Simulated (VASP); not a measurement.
# AlRh (Pm-3m) in VASP: a series of runs, part 2 of 2

VASP 6.6.1.

**3. Single point, PBEsol**

This run uses another cell than the first one, of 12.90 Å³/atom.

Input file INCAR:

```
SYSTEM = AlRh
PREC = Accurate
ENCUT = 520
EDIFF = 1E-6
ISMEAR = -1
SIGMA = 0.08
LREAL = .False.
LASPH = .True.
NELM = 100
ALGO = Normal
ISIF = 2
LWAVE = .False.
LCHARG = .False.
GGA = PS
NBANDS = 16
```

Input file KPOINTS:

```
regular mesh
0
Gamma
  16 16 16
  0 0 0
```

Input file POSCAR:

```
AlRh
1.0
    2.9545535975      0.0000000000      0.0000000000
    0.0000000000      2.9545535975      0.0000000000
    0.0000000000      0.0000000000      2.9545535975
Al Rh
1 1
Direct
    0.0000000000      0.0000000000      0.0000000000
    0.5000000000      0.5000000000      0.5000000000
```

Potentials or basis: VASP PAW PBE potentials, release 64 (Al, Rh_pv).

Run with:

```
$ cat potpaw_PBE.64/Al/POTCAR potpaw_PBE.64/Rh_pv/POTCAR > POTCAR
$ mpirun -np 1 vasp_std > vasp.out
```

OUTCAR:

```text
SYSTEM = AlRh
   PREC = Accurate
   ENCUT = 520
   EDIFF = 1E-6
   ISMEAR = -1
   LREAL = .False.
   LASPH = .True.
   NELM = 100
   ISIF = 2
   GGA = PS

 ion  position               nearest neighbor table
   1  0.000  0.000  0.000-   2 2.56   2 2.56   2 2.56   2 2.56   2 2.56   2 2.56   2 2.56   2 2.56

   2  0.500  0.500  0.500-   1 2.56   1 2.56   1 2.56   1 2.56   1 2.56   1 2.56   1 2.56   1 2.56

  LATTYP: Found a simple cubic cell.
 ALAT       =     2.9545535975

  Lattice vectors:

 A1 = (   2.9545535975,   0.0000000000,   0.0000000000)
 A2 = (   0.0000000000,   2.9545535975,   0.0000000000)
 A3 = (   0.0000000000,   0.0000000000,   2.9545535975)

Analysis of symmetry for initial positions (statically):
=====================================================================
 Subroutine PRICEL returns:
 Original cell was already a primitive cell.

 Routine SETGRP: Setting up the symmetry group for a
 simple cubic supercell.

 Subroutine GETGRP returns: Found 48 space group operations
 (whereof 48 operations were pure point group operations)
 out of a pool of 48 trial point group operations.

The static configuration has the point symmetry O_h .

Analysis of symmetry for dynamics (positions and initial velocities):
=====================================================================
 Subroutine PRICEL returns:
 Original cell was already a primitive cell.

 Routine SETGRP: Setting up the symmetry group for a
 simple cubic supercell.

 Subroutine GETGRP returns: Found 48 space group operations
 (whereof 48 operations were pure point group operations)
 out of a pool of 48 trial point group operations.

The dynamic configuration has the point symmetry O_h .

 Subroutine INISYM returns: Found 48 space group operations
 (whereof 48 operations are pure point group operations),
 and found     1 'primitive' translations

----------------------------------------------------------------------------------------

[... 106 lines left out ...]
   EFERMI =   0.00;   METHOD = LEGACY
   ISMEAR =    -1;   SIGMA  =   0.08  broadening in eV -4-tet -1-fermi 0-gaus
   EFERMI_NEDOS =   21; number of points for ismear=-14 and -15
   IALGO  =     38    algorithm
   IMIX   =      4    mixing-type and parameters
     AMIX     =   0.40;   BMIX     =  1.00
     AMIX_MAG =   1.60;   BMIX_MAG =  1.00
  volume/ion in A,a.u.               =      12.90        87.02
  Fermi-wavevector in a.u.,A,eV,Ry     =   1.452135  2.744138 28.690569  2.108697
  Thomas-Fermi vector in A             =   2.569552
   LORBIT       =      0    0 simple, 1 ext, 2 COOP (PROOUT), +10 PAW based schemes
   GGA     = PS    functional components
   LHFCALC =     F    Hartree Fock is set to
   AEXX    =    0.0000 exact exchange contribution
   IVDW    =     0    specifies the selected vdW correction
   LEPSILON=     F    determine dielectric tensor
   LRPA    =     F    only Hartree local field effects (RPA)
 non-spin polarized calculation
  energy-cutoff  :      520.00
  volume of cell :       25.79
 maximum number of plane-waves:       739
 NGX is ok and might be reduce to    24
   NGX = 11   NGY = 11   NGZ = 11

 number of electron      18.0000002 magnetization

 Free energy of the ion-electron system (eV)
  ---------------------------------------------------
  ext. energy  EPLUGINS =         0.00000000
  ---------------------------------------------------
  free energy    TOTEN  =       -14.40962627 eV

  energy without entropy =      -14.39855685  energy(sigma->0) =      -14.40409156

 E-fermi :  11.9447     XC(G=0): -12.8885

 val. band max:       11.9279470054   @ k =   0.4375   0.4375   0.1250
 cond. band min:      11.9495647947   @ k =   0.5000   0.4375   0.1875
 fundamental gap:      0.0216177892
 Fermi energy:        11.9446686394

 k-point     1 :       0.0000    0.0000    0.0000
  band No.  band energies     occupation
      1     -34.8234      2.00000
      2     -34.8234      2.00000
      3     -34.8234      2.00000
      4       0.8761      2.00000
      5       6.7618      2.00000
      6       6.7618      2.00000
[... 433 lines left out ...]
      3     -34.8076      2.00000
      4       5.0032      2.00000
      5       5.0962      2.00000
      6       7.6391      2.00000
[... 8 lines left out ...]
     15      23.3680      0.00000
     16      26.3370      0.00000

 [... further k-points ...]
[... 5 lines left out ...]
  --------------------------------------------------------------------------------------
  -------------------------------------------------------------------------------------
  Total        0.6560507      0.6560507      0.6560507     -0.0000000      0.0000000     -0.0000000
  in kB       40.7542003     40.7542003     40.7542003     -0.0000000      0.0000000     -0.0000000
  external PRESSURE =      40.7542003 kB  Pullay stress =       0.0000000 kB

 VOLUME and BASIS-vectors are now :
 -----------------------------------------------------------------------------
  energy-cutoff  :      520.00
  volume of cell :       25.79
      direct lattice vectors                 reciprocal lattice vectors
     2.954553597  0.000000000  0.000000000     0.338460606  0.000000000  0.000000000
     0.000000000  2.954553597  0.000000000     0.000000000  0.338460606  0.000000000
     0.000000000  0.000000000  2.954553597     0.000000000  0.000000000  0.338460606

 POSITION                                       TOTAL-FORCE (eV/Angst)
 -----------------------------------------------------------------------------------
      0.00000      0.00000      0.00000         0.000000      0.000000      0.000000
      1.47728      1.47728      1.47728         0.000000      0.000000      0.000000
 -----------------------------------------------------------------------------------
    total drift:                                0.000000     -0.000000     -0.000000

  FREE ENERGIE OF THE ION-ELECTRON SYSTEM (eV)
  ---------------------------------------------------
  free  energy   TOTEN  =       -14.4096262711 eV

  energy  without entropy=      -14.3985568549  energy(sigma->0) =      -14.40409156
```

stdout:

```text
POSCAR found type information on POSCAR AlRh
 POSCAR found :  2 types and       2 ions
 scaLAPACK will be used
 -----------------------------------------------------------------------------
|                                                                             |
|                                                                             |
|     You enforced a specific xc type in the INCAR file but a different       |
|     I HOPE YOU KNOW WHAT YOU ARE DOING!                                     |
|                                                                             |
 -----------------------------------------------------------------------------

 LDA part: xc-table for (Slater+PW92), standard interpolation
 POSCAR, INCAR and KPOINTS ok, starting setup
 FFT: planning ... GRIDC
 FFT: planning ... GRID_SOFT
 FFT: planning ... GRID
 WAVECAR not read
 entering main loop
```

Wall time 66 s (1 thread of AMD EPYC 7R13, shared host); peak memory 0.16 GiB.

What came out:

- Free energy: -14.4096 eV
- Pressure: 4.1 GPa
- Band gap on the k mesh: zero (bands 9 and 10 overlap by 2.63 eV)

Levels at points of the mesh, in eV from the Fermi level:
```tsv
k point	band 5	band 6	band 7	band 8	band 9	band 10	band 11	band 12	band 13	band 14
(0.00, 0.00, 0.00)	-5.18	-5.18	-1.77	-1.77	-1.77	5.09	5.09	5.09	9.66	9.66
(0.50, 0.00, 0.00)	-6.77	-4.46	-3.34	-3.34	-1.55	0.29	6.59	10.00	10.00	11.67
(0.50, 0.50, 0.00)	-4.69	-2.97	-2.97	-2.64	-2.64	-0.56	3.52	4.59	9.99	13.74
(0.50, 0.50, 0.50)	-6.10	-6.10	-0.48	-0.48	1.87	2.80	2.80	2.80	6.89	6.89
```

Caveat: the cell stands under pressure; the PAW data sets were made with another functional, which shifts forces and pressure a little.

**4. Single point, PBEsol**

This run uses another cell than the first one, of 13.07 Å³/atom.

Input file INCAR:

```
SYSTEM = AlRh
  ALGO = Normal
  EDIFF = 1E-7
  ENCUT = 520
  GGA = PS
  ISIF = 2
  ISMEAR = -1
  LASPH = .TRUE.
  LCHARG = .TRUE.
  LELF = .TRUE.
  LREAL = .FALSE.
  LVHAR = .TRUE.
  LWAVE = .FALSE.
  NBANDS = 16
  NELM = 100
  PREC = Accurate
  SIGMA = 0.08
```

Input file KPOINTS:

```
k-points
0
G
  16 16 16
  0 0 0
```

Input file POSCAR:

```
AlRh
1.0
    2.9677065206      0.0000000000      0.0000000000
    0.0000000000      2.9677065206      0.0000000000
    0.0000000000      0.0000000000      2.9677065206
Al Rh
1 1
Direct
    0.0000000000      0.0000000000      0.0000000000
    0.5000000000      0.5000000000      0.5000000000
```

Run with:

```
$ cat potpaw_PBE.64/Al/POTCAR potpaw_PBE.64/Rh_pv/POTCAR > POTCAR
$ mpirun -np 1 vasp_std > vasp.out
```

It took 65 s on 1 thread of AMD EPYC 7R13, shared host; peak memory 0.16 GiB.

It converged, with:

| Property | Result |
| --- | --- |
| Free energy | -14.4153 eV |
| Pressure | 1.1 GPa |
| Band gap on the k mesh | zero (bands 9 and 10 overlap by 2.57 eV) |

Levels at points of the mesh, in eV from the Fermi level:
```
           k point  band 7  band 8  band 9  band 10  band 11  band 12
(0.00, 0.00, 0.00)   -1.74   -1.74   -1.74     5.05     5.05     5.05
(0.50, 0.00, 0.00)   -3.27   -3.27   -1.53     0.28     6.62     9.96
(0.50, 0.50, 0.00)   -2.91   -2.60   -2.60    -0.56     3.47     4.49
(0.50, 0.50, 0.50)   -0.48   -0.48    1.81     2.80     2.80     2.80
```

Caveat: the PAW data sets were made with another functional, which shifts forces and pressure a little.

**5. Single point, PBEsol**

This run uses another cell than the first one, of 13.01 Å³/atom.

Input file INCAR:

```
SYSTEM = AlRh
PREC = Accurate
ENCUT = 520
EDIFF = 1E-6
ISMEAR = -1
SIGMA = 0.08
LREAL = .False.
LASPH = .True.
NELM = 60
ALGO = Normal
ISIF = 2
LWAVE = .False.
LCHARG = .False.
GGA = PS
NBANDS = 16
```

Input file KPOINTS:

```
regular mesh
0
Gamma
  16 16 16
  0 0 0
```

Input file POSCAR:

```
AlRh
1.0
    2.9632109053      0.0000000000      0.0000000000
    0.0000000000      2.9632109053      0.0000000000
    0.0000000000      0.0000000000      2.9632109053
Al Rh
1 1
Direct
    0.0000000000      0.0000000000      0.0000000000
    0.5000000000      0.5000000000      0.5000000000
```

Potentials or basis: VASP PAW PBE potentials, release 64 (Al, Rh_pv).

Run with:

```
$ cat potpaw_PBE.64/Al/POTCAR potpaw_PBE.64/Rh_pv/POTCAR > POTCAR
$ mpirun -np 1 vasp_std > vasp.out
```

OUTCAR:

```text
SYSTEM = AlRh
   PREC = Accurate
   ENCUT = 520
   EDIFF = 1E-6
   ISMEAR = -1
   LREAL = .False.
   LASPH = .True.
   NELM = 60
   ISIF = 2
   GGA = PS

 ion  position               nearest neighbor table
   1  0.000  0.000  0.000-   2 2.57   2 2.57   2 2.57   2 2.57   2 2.57   2 2.57   2 2.57   2 2.57

   2  0.500  0.500  0.500-   1 2.57   1 2.57   1 2.57   1 2.57   1 2.57   1 2.57   1 2.57   1 2.57

  LATTYP: Found a simple cubic cell.
 ALAT       =     2.9632109053

  Lattice vectors:

 A1 = (   2.9632109053,   0.0000000000,   0.0000000000)
 A2 = (   0.0000000000,   2.9632109053,   0.0000000000)
 A3 = (   0.0000000000,   0.0000000000,   2.9632109053)

Analysis of symmetry for initial positions (statically):
=====================================================================
 Subroutine PRICEL returns:
 Original cell was already a primitive cell.

 Routine SETGRP: Setting up the symmetry group for a
 simple cubic supercell.

 Subroutine GETGRP returns: Found 48 space group operations
 (whereof 48 operations were pure point group operations)
 out of a pool of 48 trial point group operations.

The static configuration has the point symmetry O_h .

[... 154 lines left out ...]
  ext. energy  EPLUGINS =         0.00000000
  ---------------------------------------------------
  free energy    TOTEN  =       -14.41409562 eV

  energy without entropy =      -14.40284242  energy(sigma->0) =      -14.40846902

 E-fermi :  11.8007     XC(G=0): -12.8417

 val. band max:       11.7902802171   @ k =   0.5000   0.3750   0.2500
 cond. band min:      11.8075597360   @ k =   0.5000   0.4375   0.1875
 fundamental gap:      0.0172795190
 Fermi energy:        11.8007146272

 k-point     1 :       0.0000    0.0000    0.0000
  band No.  band energies     occupation
      1     -34.9397      2.00000
      2     -34.9397      2.00000
      3     -34.9397      2.00000
      4       0.8045      2.00000
      5       6.6868      2.00000
      6       6.6868      2.00000
[... 433 lines left out ...]
      3     -34.9245      2.00000
      4       4.9217      2.00000
      5       4.9945      2.00000
      6       7.5523      2.00000
[... 8 lines left out ...]
     15      23.1369      0.00000
     16      26.1225      0.00000

 [... further k-points ...]
[... 5 lines left out ...]
  --------------------------------------------------------------------------------------
  -------------------------------------------------------------------------------------
  Total        0.3395900      0.3395900      0.3395900      0.0000000      0.0000000     -0.0000000
  in kB       20.9111431     20.9111431     20.9111431      0.0000000      0.0000000     -0.0000000
  external PRESSURE =      20.9111431 kB  Pullay stress =       0.0000000 kB

 VOLUME and BASIS-vectors are now :
 -----------------------------------------------------------------------------
  energy-cutoff  :      520.00
  volume of cell :       26.02
      direct lattice vectors                 reciprocal lattice vectors
     2.963210905  0.000000000  0.000000000     0.337471760  0.000000000  0.000000000
     0.000000000  2.963210905  0.000000000     0.000000000  0.337471760  0.000000000
     0.000000000  0.000000000  2.963210905     0.000000000  0.000000000  0.337471760

 POSITION                                       TOTAL-FORCE (eV/Angst)
 -----------------------------------------------------------------------------------
      0.00000      0.00000      0.00000         0.000000      0.000000      0.000000
      1.48161      1.48161      1.48161         0.000000      0.000000      0.000000
 -----------------------------------------------------------------------------------
    total drift:                                0.000000     -0.000000     -0.000000

  FREE ENERGIE OF THE ION-ELECTRON SYSTEM (eV)
  ---------------------------------------------------
  free  energy   TOTEN  =       -14.4140956171 eV

  energy  without entropy=      -14.4028424170  energy(sigma->0) =      -14.40846902
```

OSZICAR:

```text
N       E                     dE             d eps       ncg     rms          rms(c)
DAV:   1     0.130721782516E+03    0.13072E+03   -0.10464E+04  5384   0.112E+03
DAV:   2    -0.128647694972E+02   -0.14359E+03   -0.13746E+03  6064   0.320E+02
DAV:   3    -0.150561908503E+02   -0.21914E+01   -0.21882E+01  6472   0.423E+01
DAV:   4    -0.150726319181E+02   -0.16441E-01   -0.16440E-01  6344   0.380E+00
DAV:   5    -0.150729186807E+02   -0.28676E-03   -0.28676E-03  6552   0.498E-01    0.114E+01
DAV:   6    -0.145508545268E+02    0.52206E+00   -0.25190E+00  5600   0.184E+01    0.258E+00
DAV:   7    -0.144354771530E+02    0.11538E+00   -0.27291E-01  5616   0.642E+00    0.218E+00
DAV:   8    -0.144144803996E+02    0.20997E-01   -0.18965E-02  6376   0.103E+00    0.264E-01
DAV:   9    -0.144141187598E+02    0.36164E-03   -0.44742E-04  6816   0.157E-01    0.134E-01
DAV:  10    -0.144140975623E+02    0.21197E-04   -0.34395E-05  6440   0.674E-02    0.720E-03
DAV:  11    -0.144140962274E+02    0.13349E-05   -0.15843E-06  4864   0.154E-02    0.414E-03
DAV:  12    -0.144140956171E+02    0.61029E-06   -0.11327E-07  3208   0.389E-03
   1 F= -.14414096E+02 E0= -.14408469E+02  d E =-.112532E-01
```

It took 65 s on 1 thread of AMD EPYC 7R13, shared host; peak memory 0.16 GiB.

Results:

```
Free energy            : -14.4141 eV
Pressure               : 2.1 GPa
Band gap on the k mesh : zero (bands 9 and 10 overlap by 2.59 eV)
```

Caveat: the PAW data sets were made with another functional, which shifts forces and pressure a little.

**6. Single point, PBEsol**

This run uses another cell than the first one, of 13.13 Å³/atom.

Input file INCAR:

```
  ALGO = Normal
  EDIFF = 1E-7
  ENCUT = 520
  GGA = PS
  ISIF = 2
  ISMEAR = -1
  LASPH = T
  LCHARG = F
  LREAL = F
  LWAVE = F
  NBANDS = 16
  NELM = 100
  PREC = Accurate
  SIGMA = 0.08
```

Input file KPOINTS:

```
k-points
0
Gamma
  16 16 16
```

Input file POSCAR:

```
AlRh
1.0
    2.9723302867      0.0000000000      0.0000000000
    0.0000000000      2.9723302867      0.0000000000
    0.0000000000      0.0000000000      2.9723302867
Al Rh
1 1
Direct
    0.0000000000      0.0000000000      0.0000000000
    0.5000000000      0.5000000000      0.5000000000
```

Potentials or basis: VASP PAW PBE potentials, release 64 (Al, Rh_pv).

Run with:

```
$ cat potpaw_PBE.64/Al/POTCAR potpaw_PBE.64/Rh_pv/POTCAR > POTCAR
$ mpirun -np 1 vasp_std > vasp.out
```

Run time: 75 s. Hardware: 1 thread of AMD EPYC 7R13, shared host; peak memory 0.16 GiB.

The run converged. Its results:

| Property | Result |
| --- | --- |
| Free energy | -14.4158 eV |
| Pressure | 0.1 GPa |
| Band gap on the k mesh | zero (bands 9 and 10 overlap by 2.55 eV) |

Levels at points of the mesh, in eV from the Fermi level:
| k point | band 6 | band 7 | band 8 | band 9 | band 10 | band 11 | band 12 | band 13 |
| --- | --- | --- | --- | --- | --- | --- | --- | --- |
| (0.00, 0.00, 0.00) | -5.04 | -1.73 | -1.73 | -1.73 | 5.04 | 5.04 | 5.04 | 9.59 |
| (0.50, 0.00, 0.00) | -4.34 | -3.25 | -3.25 | -1.52 | 0.28 | 6.63 | 9.94 | 9.94 |
| (0.50, 0.50, 0.00) | -2.89 | -2.89 | -2.58 | -2.58 | -0.55 | 3.46 | 4.45 | 9.87 |
| (0.50, 0.50, 0.50) | -5.96 | -0.47 | -0.47 | 1.79 | 2.80 | 2.80 | 2.80 | 6.77 |

Caveat: the PAW data sets were made with another functional, which shifts forces and pressure a little.

**7. Summary**

```csv
cell,gap on the mesh (eV),pressure (GPa)
"a = 2.942 Å, 2 atoms",none,7.1
"a = 2.955 Å, 2 atoms",none,4.1
"a = 2.968 Å, 2 atoms",none,1.1
"a = 2.963 Å, 2 atoms",none,2.1
"a = 2.972 Å, 2 atoms",none,0.1
```

Alike in all rows: task single point; level PBEsol; potentials or basis VASP PAW PBE potentials, release 64 (Al, Rh_pv); no spin polarisation; k mesh 16 × 16 × 16; cutoff (eV) 520; smearing fermi-dirac 0.08 eV.

Caveats: the PAW data sets were made with another functional, which shifts forces and pressure a little; the cell stands under pressure (at least some runs).

Absolute energies hang on the potentials; compare differences alone.

The gap in the log of VASP goes by the Fermi energy; the results here count the filled bands.